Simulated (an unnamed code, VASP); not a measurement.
# Sb2Au in two plane-wave programs

Wanted: the spread between two codes on one cell, functional and k mesh. The cell comes out of the VASP series on this material, whose earlier steps may have relaxed, scaled or displaced it; both programs get it as it stands.

Calculated with the unnamed code; plane waves, with VASP 6.6.1 beside it; band structure at PBE, spin-orbit coupling.

## (1) The structure

The structure is cubic, space group Fm-3m (No. 225). The conventional cell has a = 6.656 Å, b = 6.656 Å, c = 6.656 Å, α = 90.00°, β = 90.00°, γ = 90.00°. Nearest to Sb lie 4 Au at 2.88 Å. Nearest to Au lie 8 Sb at 2.88 Å. Farther neighbours are not listed.

## (2) the unnamed code: band structure, PBE, spin-orbit coupling

The unnamed code runs on its fully relativistic PAW (standard-fr) files.

Levels along a path test the potential and the projectors away from the mesh points.

Input file input.yaml:

```yaml
crystal:
  lattice:
    - [0.0, 3.328, 3.328]
    - [3.328, 0.0, 3.328]
    - [3.328, 3.328, 0.0]
  atoms:
    - { symbol: Sb, position: [0.25, 0.25, 0.25] }
    - { symbol: Sb, position: [0.75, 0.75, 0.75] }
    - { symbol: Au, position: [0.0, 0.0, 0.0] }
hamiltonian:
  xc: pbe
  pseudopotentials: { kind: paw_fr }
magnetization:
  noncollinear: true
  spin_orbit: true
kpoints:
  mp_grid: { grid: [8, 8, 8] }
  band_path:
    path:
      - [0.0, 0.0, 0.0]
      - [0.16667, 0.0, 0.16667]
      - [0.33333, 0.0, 0.33333]
      - [0.5, 0.0, 0.5]
      - [0.5, 0.08333, 0.58333]
      - [0.5, 0.18333, 0.68333]
      - [0.5, 0.25, 0.75]
      - [0.45, 0.3, 0.75]
      - [0.40833, 0.34167, 0.75]
      - [0.35, 0.35, 0.7]
      - [0.225, 0.225, 0.45]
      - [0.075, 0.075, 0.15]
      - [0.03333, 0.03333, 0.03333]
      - [0.23333, 0.23333, 0.23333]
      - [0.4, 0.4, 0.4]
      - [0.51667, 0.46667, 0.51667]
      - [0.55833, 0.38333, 0.55833]
      - [0.60833, 0.28333, 0.60833]
      - [0.60833, 0.25, 0.64167]
      - [0.55833, 0.25, 0.69167]
      - [0.51667, 0.25, 0.73333]
      - [0.5, 0.3, 0.7]
      - [0.5, 0.38333, 0.61667]
      - [0.5, 0.48333, 0.51667]
      - [0.475, 0.475, 0.55]
      - [0.425, 0.425, 0.65]
      - [0.38333, 0.38333, 0.73333]
      - [0.59167, 0.18333, 0.59167]
      - [0.55, 0.1, 0.55]
      - [0.5, 0.0, 0.5]
    npoints: 1
scf:
  occupations: { method: gaussian, width: 0.02 }
  n_extra_bands: 14
output:
  forces: true
  stress: true
  eigenvalues: true
```

Started as:

```bash
$ dft run input.yaml --threads 2 --pin off --max-ram 4608MiB --backend cpu --events-out ev --progress --plain --runs-dir out
```

Numbers of over 12 decimals in the logs are rounded to 6 here.

The log of the run:

```text
scf.n_extra_bands = 14 over 49 filled bands (N_el = 49.0): the run solves 63 bands
Engine: dft, aarch64-unknown-linux-gnu
Pseudopotentials: kind: paw_fr
Pseudopotential: Sb, paw_fr, valence charge 15, recommended cutoff 420 eV (normal), Sb.paw#standard-fr
Pseudopotential: Au, paw_fr, valence charge 19, recommended cutoff 420 eV (normal), Au.paw#standard-fr
Functional definition: PBE
  parameter kappa = 0.804
  parameter beta = 0.066725
  exchange = pbe_x(kappa = kappa, mu = beta*pi^2/3)
  correlation = pbe_c(beta = beta)
non-collinear run that drives no moment, with spin-orbit: no starting moment large enough to seed its density (crystal.atoms[].spin), no starting occupations that ask for one, no magnetisation constraint and no magnetic field, so the semilocal B_xc is pinned to zero
Crystal: 3 atoms, lattice volume = 73.719 Å³
Basis set: ecut = 420 eV, 1459 PW (Γ), exchange–correlation on 64×64×64 points (8 copies of the dense FFT grid, shifted against one another)
Bands: 63, of which v1, the nominal top of the filled ones, is band 49 counted from 1 (48 counted from 0)
Symmetry: 48 space group operations + 48 with time reversal
Magnetic group: BNS 225.117 (UNI 1619), of the structure as read, at distance tolerance 4.2e-5 Å
k-points: 29 of 512
Projection manifold: j_resolved (fully-relativistic pseudo-atomic orbitals)
Non-local potential: Sb, projectors of the file, l = 0: 2, l = 1: 4, l = 2: 4, l = 3: 4
Non-local potential: Au, projectors of the file, l = 0: 3, l = 1: 4, l = 2: 4, l = 3: 2
PAW form: soft (Blöchl's): semilocal exchange-correlation on the pseudo side does not see the compensation charge
PAW one-centre angular grid: Sb, 590 points (default); XC on 96 Gauss nodes
PAW one-centre angular grid: Au, 590 points (default); XC on 64 Gauss nodes
Initial density: superposition of atomic densities (chi_scale 0.1, normalization cell, long waves kept (reshape's long-wave potential 0.00 eV rms))
Initial wavefunctions: pseudopotential atomic-orbital guess
Functional: x = pbe(κ = 0.804, μ = 0.219515), c = pbe(β = 0.066725)
SCF iter   1: F=—  HF=-26163.833488 eV  |F-HF|=—  |Δ(HF+E_count)|=         —  Δρ=1.25e-1  dr2=1.99e1  dr2_m=0.00e0 (ungated)  ethr=3.10e-3  |M|=0.00e0 ∫|m|=0.00e0 μB  |m|>n=0.0e0 m-floor=0.0e0 τ_xc=0.0e0  β_m=0.30  ⟨swp⟩=7.7  Hψ=8854  notcnv=0  defer=66
preconditioner: auto → none  [insulator: Δε(μ)=0.276 eV  Ē_g=8.994 eV  σ=0.020 eV  W_gap=0.52  n_scr=14 (ndim 8)  ℏωp=19.8 eV  f_vac=0.028  D(μ)=2.46/eV (n_scr^D=14)  ε∞_Penn≈5.9]
SCF iter   2: F=—  HF=-26160.855954 eV  |F-HF|=—  |Δ(HF+E_count)|=    2.98e0  Δρ=4.46e-2  dr2=2.28e0  dr2_m=0.00e0 (ungated)  ethr=3.10e-3  |M|=0.00e0 ∫|m|=0.00e0 μB  |m|>n=0.0e0 m-floor=0.0e0 τ_xc=0.0e0  β_m=0.26  ⟨swp⟩=3.9  Hψ=4420  notcnv=0  defer=219
SCF iter   3: F=—  HF=-26160.279989 eV  |F-HF|=—  |Δ(HF+E_count)|=   5.76e-1  Δρ=1.42e-2  dr2=1.51e-1  dr2_m=0.00e0 (ungated)  ethr=3.10e-3  |M|=0.00e0 ∫|m|=0.00e0 μB  |m|>n=0.0e0 m-floor=0.0e0 τ_xc=0.0e0  β_m=0.59  ⟨swp⟩=2.0  Hψ=2797  notcnv=0  defer=215
SCF iter   4: F=—  HF=-26160.305038 eV  |F-HF|=—  |Δ(HF+E_count)|=   2.50e-2  Δρ=1.34e-2  dr2=2.65e-1  dr2_m=0.00e0 (ungated)  ethr=3.07e-4  |M|=0.00e0 ∫|m|=0.00e0 μB  |m|>n=0.0e0 m-floor=0.0e0 τ_xc=0.0e0  β_m=0.59  ⟨swp⟩=3.0  Hψ=3754  notcnv=0  defer=217
SCF iter   5: F=—  HF=-26160.252952 eV  |F-HF|=—  |Δ(HF+E_count)|=   5.21e-2  Δρ=4.43e-3  dr2=3.15e-2  dr2_m=0.00e0 (ungated)  ethr=3.07e-4  |M|=0.00e0 ∫|m|=0.00e0 μB  |m|>n=0.0e0 m-floor=0.0e0 τ_xc=0.0e0  β_m=0.80  ⟨swp⟩=2.1  Hψ=2319  notcnv=0  defer=213
SCF iter   6: F=—  HF=-26160.245395 eV  |F-HF|=—  |Δ(HF+E_count)|=   7.56e-3  Δρ=5.52e-4  dr2=3.71e-4  dr2_m=0.00e0 (ungated)  ethr=6.43e-5  |M|=0.00e0 ∫|m|=0.00e0 μB  |m|>n=0.0e0 m-floor=0.0e0 τ_xc=0.0e0  β_m=0.71  ⟨swp⟩=2.2  Hψ=2441  notcnv=0  defer=213
SCF iter   7: F=—  HF=-26160.245335 eV  |F-HF|=—  |Δ(HF+E_count)|=   5.96e-5  Δρ=1.49e-4  dr2=2.92e-5  dr2_m=0.00e0 (ungated)  ethr=7.57e-7  |M|=0.00e0 ∫|m|=0.00e0 μB  |m|>n=0.0e0 m-floor=0.0e0 τ_xc=0.0e0  β_m=0.71  ⟨swp⟩=2.1  Hψ=2278  notcnv=0  defer=213
SCF iter   8: F=—  HF=-26160.245396 eV  |F-HF|=—  |Δ(HF+E_count)|=   6.11e-5  Δρ=1.52e-5  dr2=6.32e-8  dr2_m=0.00e0 (ungated)  ethr=2.04e-10  |M|=0.00e0 ∫|m|=0.00e0 μB  |m|>n=0.0e0 m-floor=0.0e0 τ_xc=0.0e0  β_m=0.75  ⟨swp⟩=12.1  Hψ=11188  notcnv=0
SCF iter   9: F=-26160.245396 eV  HF=-26160.245396 eV  |F-HF|=7.41e-9  |Δ(HF+E_count)|=  8.59e-10  Δρ=2.93e-6  dr2=9.01e-9  dr2_m=0.00e0 (ungated)  ethr=1.29e-10  |M|=0.00e0 ∫|m|=0.00e0 μB  |m|>n=0.0e0 m-floor=0.0e0 τ_xc=0.0e0  ⟨swp⟩=2.0  Hψ=5971  notcnv=0
SCF 1 converged in 9 iterations: F = -26160.245396 eV  dr2 = 9.01e-9
  greatest PAW one-centre occupation: 1.000 electrons in one spin orbital (limit 2), on the Au atom at site 2 (counted from 0), in its partial waves of l = 0
NSCF: frozen V_eff on 30 k-points
SCF converged after 9 iterations
Magnetization: |M| = 0.0000 μB,  M = (+0.0000, +0.0000, +0.0000) μB
Absolute magnetization: 0.0000 μB (∫|m|)
  site 0: m = (+0.0000, +0.0000, +0.0000) μB, |m| = 0.0000 μB  (R = 1.19 Å)
  site 1: m = (+0.0000, +0.0000, +0.0000) μB, |m| = 0.0000 μB  (R = 1.19 Å)
  site 2: m = (+0.0000, +0.0000, +0.0000) μB, |m| = 0.0000 μB  (R = 1.19 Å)
Free energy (F): -26160.245396 eV
Harris-Foulkes:  -26160.245396 eV  (|F-HF|=7.41e-9)
Internal energy: -26160.245285 eV  (E = F + TS)
E sigma→0 (E₀):  -26160.245341 eV
Entropy (-TS):   -0.000111 eV (-0.037 meV/atom)
Fermi energy:    13.789726 eV
--- Per-component energies (eV) ---
  E_band       = -609.134621
  E_kinetic    = 1021.630851
  E_local      = -5452.966619  (includes V_loc(G=0)·N_el)
  E_nonlocal   = 783.142469
  E_hartree    = 2425.305633
  E_xc         = -508.002397
  E_vxc        = -471.553834  (∫ρ·V_xc dr)
  E_paw        = -18887.883642  (= ΣΔE_a)
  E_vpaw       = -1339.992833  (= ΣTr[D̂ρ^β])
  E_aug_tail   = 0.001305  (compensation charges beyond the density's cutoff)
  E_ewald      = -5541.472885
  E_smearing   = -0.000111  (= −TS)
  E_closure    = 0.000000  (closes the sum)
  Σ components = -26160.245396   (vs F -26160.245396, Δ=0.00e0)
--- Forces (eV/Å), atoms counted from 1 ---
  atom   1  Sb    -0.00000000    -0.00000000    -0.00000000
  atom   2  Sb     0.00000000    -0.00000000     0.00000000
  atom   3  Au     0.00000000     0.00000000    -0.00000000
  max |Σ_I F_I| component: 4.29e-17 eV/Å
--- Stress (GPa, compression-positive) ---
        8.818453      -0.000000       0.000000
       -0.000000       8.818453       0.000000
       -0.000000      -0.000000       8.818453
  P = ⅓ Tr σ = 8.8185 GPa (88.185 kbar)
--- Band table (eV; the first three rows and the last of 29) ---
  k-point 0: bands = [... 45 lower, 13.4087, 13.5027, 13.5027, 13.5027, 13.5027, 14.6605, 14.6605, 14.6605, ... 10 higher]
  k-point 1: bands = [... 45 lower, 12.8063, 13.1420, 13.1420, 13.8744, 13.8744, 14.2021, 14.2021, 14.5681, ... 10 higher]
  k-point 2: bands = [... 45 lower, 11.9497, 12.4700, 12.4700, 13.3599, 13.3599, 14.1228, 14.1228, 14.2635, ... 10 higher]
  k-point 28: bands = [... 45 lower, 9.7957, 13.0638, 13.0638, 13.0854, 13.0854, 15.8023, 15.8023, 17.0092, ... 10 higher]
```

Wall time 42 s (2 threads of Arm Neoverse V1, shared host); peak memory 0.73 GiB.

The column dr2 measures how far the density is from self-consistency, as an energy; F and HF (Harris–Foulkes) agree once it is small.

## (3) VASP: band structure, PBE, spin-orbit coupling

The same cell, functional, mesh and smearing now go to VASP, with its own data sets and cutoff.

Lines of VASP's logs that name or quote its potential files are left out.

Input file INCAR:

```
SYSTEM = Sb2Au
PREC = Accurate
ENCUT = 400
EDIFF = 1E-06
NELM = 100
ISMEAR = 0
SIGMA = 0.02
LREAL = .FALSE.
ALGO = Normal
GGA = PE
LNONCOLLINEAR = .TRUE.
MAGMOM = 0 0 0 0 0 0 0 0 0
NBANDS = 32
GGA_COMPAT = .FALSE.
LASPH = .TRUE.
LSORBIT = .TRUE.
LMAXMIX = 4
LORBIT = 11
LWAVE = .FALSE.
LCHARG = .FALSE.
KPAR = 4
ISIF = 2
```

Input file POSCAR:

```
Sb2Au
1.0
    0.0000000000      3.3280000000      3.3280000000
    3.3280000000      0.0000000000      3.3280000000
    3.3280000000      3.3280000000      0.0000000000
Sb Au
2 1
Direct
    0.2500000000      0.2500000000      0.2500000000
    0.7500000000      0.7500000000      0.7500000000
    0.0000000000      0.0000000000      0.0000000000
```

Input file KPOINTS:

```
Automatic mesh
0
Gamma
8 8 8
0 0 0
```

Input file KPOINTS_OPT:

```
Line mode
16
Line-mode
Reciprocal
  0.00000000   0.00000000   0.00000000 GAMMA
  0.50000000   0.00000000   0.50000000 X

  0.50000000   0.00000000   0.50000000 X
  0.50000000   0.25000000   0.75000000 W

  0.50000000   0.25000000   0.75000000 W
  0.37500000   0.37500000   0.75000000 K

  0.37500000   0.37500000   0.75000000 K
  0.00000000   0.00000000   0.00000000 GAMMA

  0.00000000   0.00000000   0.00000000 GAMMA
  0.50000000   0.50000000   0.50000000 L

  0.50000000   0.50000000   0.50000000 L
  0.62500000   0.25000000   0.62500000 U

  0.62500000   0.25000000   0.62500000 U
  0.50000000   0.25000000   0.75000000 W

  0.50000000   0.25000000   0.75000000 W
  0.50000000   0.50000000   0.50000000 L

  0.50000000   0.50000000   0.50000000 L
  0.37500000   0.37500000   0.75000000 K

  0.62500000   0.25000000   0.62500000 U
  0.50000000   0.00000000   0.50000000 X
```

The projector-augmented-wave data sets are Sb and Au (PBE family, release 64).

Started as:

```bash
$ mpirun -np 4 vasp_ncl
```

The log of the run:

```text
[banner, memory and clock lines left out]
running    4 mpi-ranks, on    1 nodes
 distrk:  each k-point on    1 cores,    4 groups
 distr:  one band on    1 cores,    1 groups

 POSCAR found type information on POSCAR SbAu
 POSCAR found :  2 types and       3 ions
 LDA part: xc-table for (Slater+PW92), standard interpolation
 POSCAR, INCAR and KPOINTS ok, starting setup
 FFT: planning ... GRIDC
 FFT: planning ... GRID_SOFT
 FFT: planning ... GRID
 WAVECAR not read
 entering main loop
       N       E                     dE             d eps       ncg     rms          rms(c)
DAV:   1     0.101257464817E+03    0.10126E+03   -0.70676E+03  1864   0.899E+02
DAV:   2    -0.642361734126E+01   -0.10768E+03   -0.10194E+03  2136   0.194E+02
DAV:   3    -0.121972481941E+02   -0.57736E+01   -0.56327E+01  2272   0.462E+01
DAV:   4    -0.122721875489E+02   -0.74939E-01   -0.74808E-01  2064   0.572E+00
DAV:   5    -0.122732065537E+02   -0.10190E-02   -0.10190E-02  2264   0.740E-01    0.962E+00
DAV:   6    -0.116443978575E+02    0.62881E+00   -0.36222E+00  2008   0.204E+01    0.810E+00
DAV:   7    -0.115886496085E+02    0.55748E-01   -0.30804E-01  1920   0.565E+00    0.459E+00
DAV:   8    -0.115758711176E+02    0.12778E-01   -0.52614E-02  2080   0.183E+00    0.173E+00
DAV:   9    -0.115728697964E+02    0.30013E-02   -0.79888E-03  2056   0.932E-01    0.203E-01
DAV:  10    -0.115723263101E+02    0.54349E-03   -0.22994E-03  2104   0.471E-01    0.115E-01
DAV:  11    -0.115723885318E+02   -0.62222E-04   -0.33663E-04  2008   0.110E-01    0.792E-02
DAV:  12    -0.115723846386E+02    0.38931E-05   -0.20130E-05  2216   0.436E-02    0.301E-02
DAV:  13    -0.115723855927E+02   -0.95404E-06   -0.16733E-06  1864   0.888E-03
   1 F= -.11572386E+02 E0= -.11572344E+02  d E =-.834717E-04  mag=     0.0000    -0.0000     0.0000
 Start KPOINTS_OPT (optional k-point list driver)
k-point batch [1-29\160]
       N       E                     dE             ncg
DAV:   1     0.518702688717E+04   -0.58406E+04     1856
DAV:   2     0.205284916502E+04   -0.31342E+04     2128
DAV:   3     0.190241366300E+04   -0.15044E+03     2312
DAV:   4     0.190013462958E+04   -0.22790E+01     2136
DAV:   5     0.190009137478E+04   -0.43255E-01     2368
DAV:   6     0.190009051402E+04   -0.86076E-03     2168
DAV:   7     0.190009048294E+04   -0.31080E-04     2392
DAV:   8     0.190009048207E+04   -0.86791E-06     1672
[...]
k-point batch [146-160\160]
       N       E                     dE             ncg
DAV:   1     0.961531942702E+04   -0.56098E+04      960
DAV:   2     0.800557846889E+04   -0.16097E+04     1128
DAV:   3     0.794404891814E+04   -0.61530E+02     1192
DAV:   4     0.794341981640E+04   -0.62910E+00     1112
DAV:   5     0.794340804831E+04   -0.11768E-01     1248
DAV:   6     0.794340773643E+04   -0.31188E-03     1120
DAV:   7     0.794340772478E+04   -0.11651E-04     1240
DAV:   8     0.794340772435E+04   -0.43228E-06      896
```

OUTCAR, selected parts (step 3):

```text
ion  position               nearest neighbor table
   1  0.250  0.250  0.250-   3 2.88   3 2.88   3 2.88   3 2.88   2 3.33   2 3.33   2 3.33   2 3.33
                             2 3.33   2 3.33
   2  0.750  0.750  0.750-   3 2.88   3 2.88   3 2.88   3 2.88   1 3.33   1 3.33   1 3.33   1 3.33
                             1 3.33   1 3.33
   3  0.000  0.000  0.000-   2 2.88   2 2.88   2 2.88   1 2.88   2 2.88   1 2.88   1 2.88   1 2.88

  LATTYP: Found a face centered cubic cell.
 ALAT       =     6.6560000000

 Subroutine GETGRP returns: Found 48 space group operations
 (whereof 48 operations were pure point group operations)

The static configuration has the point symmetry O_h .

 Found     29 irreducible k-points:

   k-points           NKPTS =     29   k-points in BZ     NKDIM =     29   number of bands    NBANDS=     32

   dimension x,y,z NGX =    32 NGY =   32 NGZ =   32
   dimension x,y,z NGXF=    64 NGYF=   64 NGZF=   64

   ENCUT  =  400.0 eV  29.40 Ry    5.42 a.u.   7.68  7.68  7.68*2*pi/ulx,y,z

   NELECT =      21.0000    total number of electrons

 k-points in reciprocal lattice and weights: Automatic mesh
   0.00000000  0.00000000  0.00000000       0.002
   0.12500000  0.00000000  0.00000000       0.016
   0.25000000  0.00000000  0.00000000       0.016
   0.37500000  0.00000000  0.00000000       0.016
   0.50000000  0.00000000  0.00000000       0.008
   0.12500000  0.12500000  0.00000000       0.012
   0.25000000  0.12500000  0.00000000       0.047
   0.37500000  0.12500000  0.00000000       0.047
   0.50000000  0.12500000  0.00000000       0.047
[...]
-0.37500000  0.50000000  0.12500000       0.023
  -0.25000000  0.50000000  0.25000000       0.012

 average (electrostatic) potential at core
       1 -84.6200       2 -84.6200       3 -66.1448

 E-fermi :   8.9015

 k-point     1 :       0.0000    0.0000    0.0000
  band No.  band energies     occupation
    ...
     18       8.5350      1.00000
     19       8.6048      1.00000
     20       8.6048      1.00000
     21       8.6048      1.00000
     22       8.6048      1.00000
     23       9.7830      0.00000
     24       9.7830      0.00000
     25       9.7830      0.00000
     26       9.7830      0.00000
     27      10.4181      0.00000
    ...

 k-point     2 :       0.1250    0.0000    0.0000
  band No.  band energies     occupation
    ...
     16       7.0622      1.00000
     17       7.9315      1.00000
     18       7.9315      1.00000
     19       8.2480      1.00000
     20       8.2480      1.00000
     21       8.9918      0.00000
     22       8.9918      0.00000
     23       9.3211      0.00000
     24       9.3211      0.00000
     25       9.6860      0.00000
    ...

 k-point     3 :       0.2500    0.0000    0.0000
  band No.  band energies     occupation
    ...
     18       7.0841      1.00000
     19       7.5805      1.00000
     20       7.5805      1.00000
     21       8.4738      1.00000
     22       8.4738      1.00000
     23       9.2392      0.00000
     24       9.2392      0.00000
     25       9.3756      0.00000
     26       9.3756      0.00000
     27      11.4717      0.00000
    ...

  Total        3.9982535      3.9982535      3.9982535      0.0000000      0.0000000     -0.0000000
  in kB       86.8962355     86.8962355     86.8962355      0.0000000      0.0000000     -0.0000000
  external PRESSURE =      86.8962355 kB  Pullay stress =       0.0000000 kB

  energy-cutoff  :      400.00
  volume of cell :       73.72
      direct lattice vectors                 reciprocal lattice vectors
     0.000000000  3.328000000  3.328000000    -0.150240385  0.150240385  0.150240385
     3.328000000  0.000000000  3.328000000     0.150240385 -0.150240385  0.150240385
     3.328000000  3.328000000  0.000000000     0.150240385  0.150240385 -0.150240385

 POSITION                                       TOTAL-FORCE (eV/Angst)
 -----------------------------------------------------------------------------------
      1.66400      1.66400      1.66400        -0.000000      0.000000     -0.000000
      4.99200      4.99200      4.99200         0.000000     -0.000000      0.000000
      0.00000      0.00000      0.00000        -0.000000      0.000000     -0.000000
 -----------------------------------------------------------------------------------
    total drift:                                0.000000     -0.000000     -0.000000

  FREE ENERGIE OF THE ION-ELECTRON SYSTEM (eV)
  ---------------------------------------------------
  free  energy   TOTEN  =       -11.5723855927 eV

  energy  without entropy=      -11.5723021210  energy(sigma->0) =      -11.57234386

 Spin-Orbit-Coupling matrix elements
 Ion:    1  E_soc:     -0.1246701
 Ion:    2  E_soc:     -0.1246701
 Ion:    3  E_soc:     -0.6026055

 total charge
# of ion       s       p       d       tot
------------------------------------------
    1        1.267   1.076   0.045   2.388
    2        1.267   1.076   0.045   2.388
    3        0.623   0.460   8.668   9.751
--------------------------------------------------
tot          3.156   2.611   8.759  14.526

 magnetization (x)
# of ion       s       p       d       tot
------------------------------------------
    1       -0.000   0.000  -0.000   0.000
    2        0.000   0.000  -0.000   0.000
    3       -0.000  -0.000  -0.000  -0.000
--------------------------------------------------
tot         -0.000   0.000  -0.000   0.000

 magnetization (y)
# of ion       s       p       d       tot
------------------------------------------
    1       -0.000   0.000   0.000  -0.000
    2        0.000   0.000   0.000   0.000
    3       -0.000   0.000   0.000  -0.000
--------------------------------------------------
tot          0.000   0.000   0.000   0.000

 magnetization (z)
# of ion       s       p       d       tot
------------------------------------------
    1        0.000   0.000   0.000   0.000
    2        0.000   0.000   0.000   0.000
    3       -0.000  -0.000   0.000  -0.000
--------------------------------------------------
tot         -0.000  -0.000   0.000   0.000

[... 3 further parts left out ...]
```

This run has no spin polarisation. Its electron count is odd, so without a moment it is a metal by construction.

## (4) Side by side

Known differences besides the PAW data sets themselves: spin-orbit coupling enters by fully relativistic files in the unnamed code and inside the spheres in VASP; the data sets hold 49 valence electrons in the unnamed code (fully relativistic PAW (standard-fr) files) and 21 in VASP; the cutoff is 420 eV in the unnamed code and 400 eV in VASP. Total energies have different zeros and are not compared.

The two programs side by side:

| quantity | unnamed code | VASP | difference |
| --- | --- | --- | --- |
| pressure (GPa) | 8.82 | 8.69 | +0.13 |

Levels from 3 eV below to 2 eV above the Fermi level differ by 10 meV r.m.s. and 30 meV at most; each VASP level is matched to the nearest of the unnamed code, which flatters the figure a little. The unnamed code's pressure holds a Pulay correction of 0.04 GPa; VASP's holds none.

## (5) Outcome

| Item | Value |
| --- | --- |
| r.m.s. difference of levels near the Fermi level (band structure, PBE, spin-orbit coupling) | 10 meV |

What this shows: The r.m.s. difference of levels near the Fermi level is 10 meV (band structure, PBE, spin-orbit coupling), within the 80 meV picked in this series as the mark of a large difference. 2 further runs on this material are not shown. How closely two codes agree says nothing of how well the functional describes the real material.

[Lines on the potential files, build, host, timing and source positions are cut from VASP's logs without a mark.]

[Logs are printed without paths, hosts, clocks, repeated set-up lines and the standing remarks that a program may print on its own settings, such as how far it seeks lower states.]

[Hosts, paths, dates, database ids (printed as entryN), source tags and the programs' standing remarks are cut or masked in the printed files.]
